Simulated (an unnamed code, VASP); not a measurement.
# GaSb in two plane-wave programs, part 3 of 3

Wanted: the spread between two codes on one cell, functional and k mesh. The structure shown is the end of the unnamed-code relaxation below.

VASP 6.6.1 and the unnamed code.

So far: The structure; the unnamed code: relaxation, LDA; VASP: single point, LDA.

### Step 3. VASP: single point, LDA (continued)

Level of this step: LDA; plane waves and PAW (Ga_d, Sb) (VASP).

Numbers of over 12 decimals in the logs are rounded to 6 here.

Parts of OUTCAR (step 3):

```text
ion  position               nearest neighbor table
   1  0.000  0.000  0.000-   2 2.53   2 2.53   2 2.53   2 2.53
   2  0.750  0.750  0.750-   1 2.53   1 2.53   1 2.53   1 2.53

  LATTYP: Found a trigonal (rhomboedric) cell.
 ALAT       =     4.1295016302
 COS(alpha) =     0.4998753068

 Subroutine GETGRP returns: Found  6 space group operations
 (whereof  6 operations were pure point group operations)

The static configuration has the point symmetry C_3v.

   k-points           NKPTS =   1728   k-points in BZ     NKDIM =   1728   number of bands    NBANDS=     15

   dimension x,y,z NGX =    30 NGY =   30 NGZ =   30
   dimension x,y,z NGXF=    60 NGYF=   60 NGZF=   60

   ENCUT  =  500.0 eV  36.75 Ry    6.06 a.u.   7.53  7.53  7.53*2*pi/ulx,y,z

   NELECT =      18.0000    total number of electrons

 k-points in reciprocal lattice and weights: Points of the shifted mesh
   0.04166667  0.04166667  0.04166667       0.001
   0.04166667  0.04166667  0.12500000       0.001
   0.04166667  0.04166667  0.20833333       0.001
   0.04166667  0.04166667  0.29166667       0.001
   0.04166667  0.04166667  0.37500000       0.001
   0.04166667  0.04166667  0.45833333       0.001
   0.04166667  0.04166667  0.54166667       0.001
   0.04166667  0.04166667  0.62500000       0.001
   0.04166667  0.04166667  0.70833333       0.001
[...]
0.95833333  0.95833333  0.87500000       0.001
   0.95833333  0.95833333  0.95833333       0.001

 average (electrostatic) potential at core
       1 -65.6274       2 -87.2872

 E-fermi :   6.5298

 k-point     1 :       0.0417    0.0417    0.0417
  band No.  band energies     occupation
    ...
      5      -9.1795      2.00000
      6      -6.3155      2.00000
      7       5.7982      2.00000
      8       6.1950      2.00000
      9       6.1950      2.00000
     10       7.4443      0.00000
     11       8.9888      0.00000
     12       8.9888      0.00000
     13       9.0211      0.00000
     14      12.1023      0.00000
    ...

 k-point     2 :       0.0417    0.0417    0.1250
  band No.  band energies     occupation
    ...
      5      -9.1794      2.00000
      6      -6.2031      2.00000
      7       4.6895      2.00000
      8       5.7363      2.00000
      9       6.1260      2.00000
     10       7.8633      0.00000
     11       9.0924      0.00000
     12       9.1966      0.00000
     13       9.7545      0.00000
     14      12.6908      0.00000
    ...

 k-point     3 :       0.0417    0.0417    0.2083
  band No.  band energies     occupation
    ...
      5      -9.1797      2.00000
      6      -5.9278      2.00000
      7       3.1292      2.00000
      8       5.3108      2.00000
      9       5.8143      2.00000
     10       7.7264      0.00000
     11       9.4759      0.00000
     12       9.7490      0.00000
     13      10.8797      0.00000
     14      13.4581      0.00000
    ...

  Total        2.4299471      2.4299471      2.4299471      0.0006439      0.0006439      0.0006439
  in kB       78.1714677     78.1714677     78.1714677      0.0207149      0.0207149      0.0207149
  external PRESSURE =      78.1714677 kB  Pullay stress =       0.0000000 kB

  energy-cutoff  :      500.00
  volume of cell :       49.80
      direct lattice vectors                 reciprocal lattice vectors
    -0.000364093  2.919998594  2.919998594    -0.171200936  0.171222286  0.171222286
     2.919998594 -0.000364093  2.919998594     0.171222286 -0.171200936  0.171222286
     2.919998594  2.919998594 -0.000364093     0.171222286  0.171222286 -0.171200936

 POSITION                                       TOTAL-FORCE (eV/Angst)
 -----------------------------------------------------------------------------------
      0.00011      0.00011      0.00011        -0.000225     -0.000225     -0.000225
      4.37962      4.37962      4.37962         0.000225      0.000225      0.000225
 -----------------------------------------------------------------------------------
    total drift:                               -0.000009     -0.000009     -0.000009

  FREE ENERGIE OF THE ION-ELECTRON SYSTEM (eV)
  ---------------------------------------------------
  free  energy   TOTEN  =        -8.5412256328 eV

  energy  without entropy=       -8.5412256328  energy(sigma->0) =       -8.54122563

 total charge
# of ion       s       p       d       tot
------------------------------------------
    1        0.922   0.912   9.980  11.814
    2        1.127   1.441   0.040   2.607
--------------------------------------------------
tot          2.048   2.353  10.020  14.421

[... 3 further parts left out ...]
```

The run ends at a pressure of 7.82 GPa, with forces up to 3.9e-4 eV/Å.

### Step 4. Side by side

Known differences besides the potentials themselves: the data sets hold 28 valence electrons in the unnamed code (on its PAW soft_1 files) and 18 in VASP; the cutoff is 420 eV in the unnamed code and 500 eV in VASP; VASP's log shows a relativistic correction to its local exchange, the unnamed code's none; the unnamed code's pressure holds a Pulay correction, VASP's none. Total energies have different zeros and are not compared.

Compared:

```csv
quantity,unnamed code,VASP,difference
pressure (GPa),7.54,7.82,-0.28
gap on the k mesh (eV),0.656,0.670,-0.014
```

A gap on the mesh is an upper bound, since the band edges may lie between its points.

### Step 5. Results

| Property | Result |
| --- | --- |
| difference in gap on the k mesh (single point, LDA) | -0.014 eV |

What this shows: The difference in gap on the k mesh is -0.014 eV (single point, LDA), within the 0.08 eV picked in this series as the mark of a large difference. The data sets hold unlike numbers of valence electrons (28 in the unnamed code and 18 in VASP), so part of the differences may come from the potentials. How closely two codes agree says nothing of how well the functional describes the real material.

Run times and hardware (LDA, GaSb, 2 atoms, k-mesh 12×12×12), on shared hosts:

| program | run | cutoff | hardware | wall time |
| --- | --- | --- | --- | --- |
| VASP | SCF | 500 eV | 2 MPI ranks of Intel Xeon Platinum 8559C (Emerald Rapids) | not given |
| unnamed code | cell relaxation | 420 eV | 4 threads of Arm Neoverse V2 | 7.4 s |

[Lines on the potential files, build, host, timing and source positions are cut from VASP's logs without a mark.]

[Logs are printed without paths, hosts, clocks, repeated set-up lines and the standing remarks that a program may print on its own settings, such as how far it seeks lower states.]

[Hosts, paths, dates, database ids (printed as entryN), source tags and the programs' standing remarks are cut or masked in the printed files.]

[VASP runs that did not converge can be left out without a line of their own.]
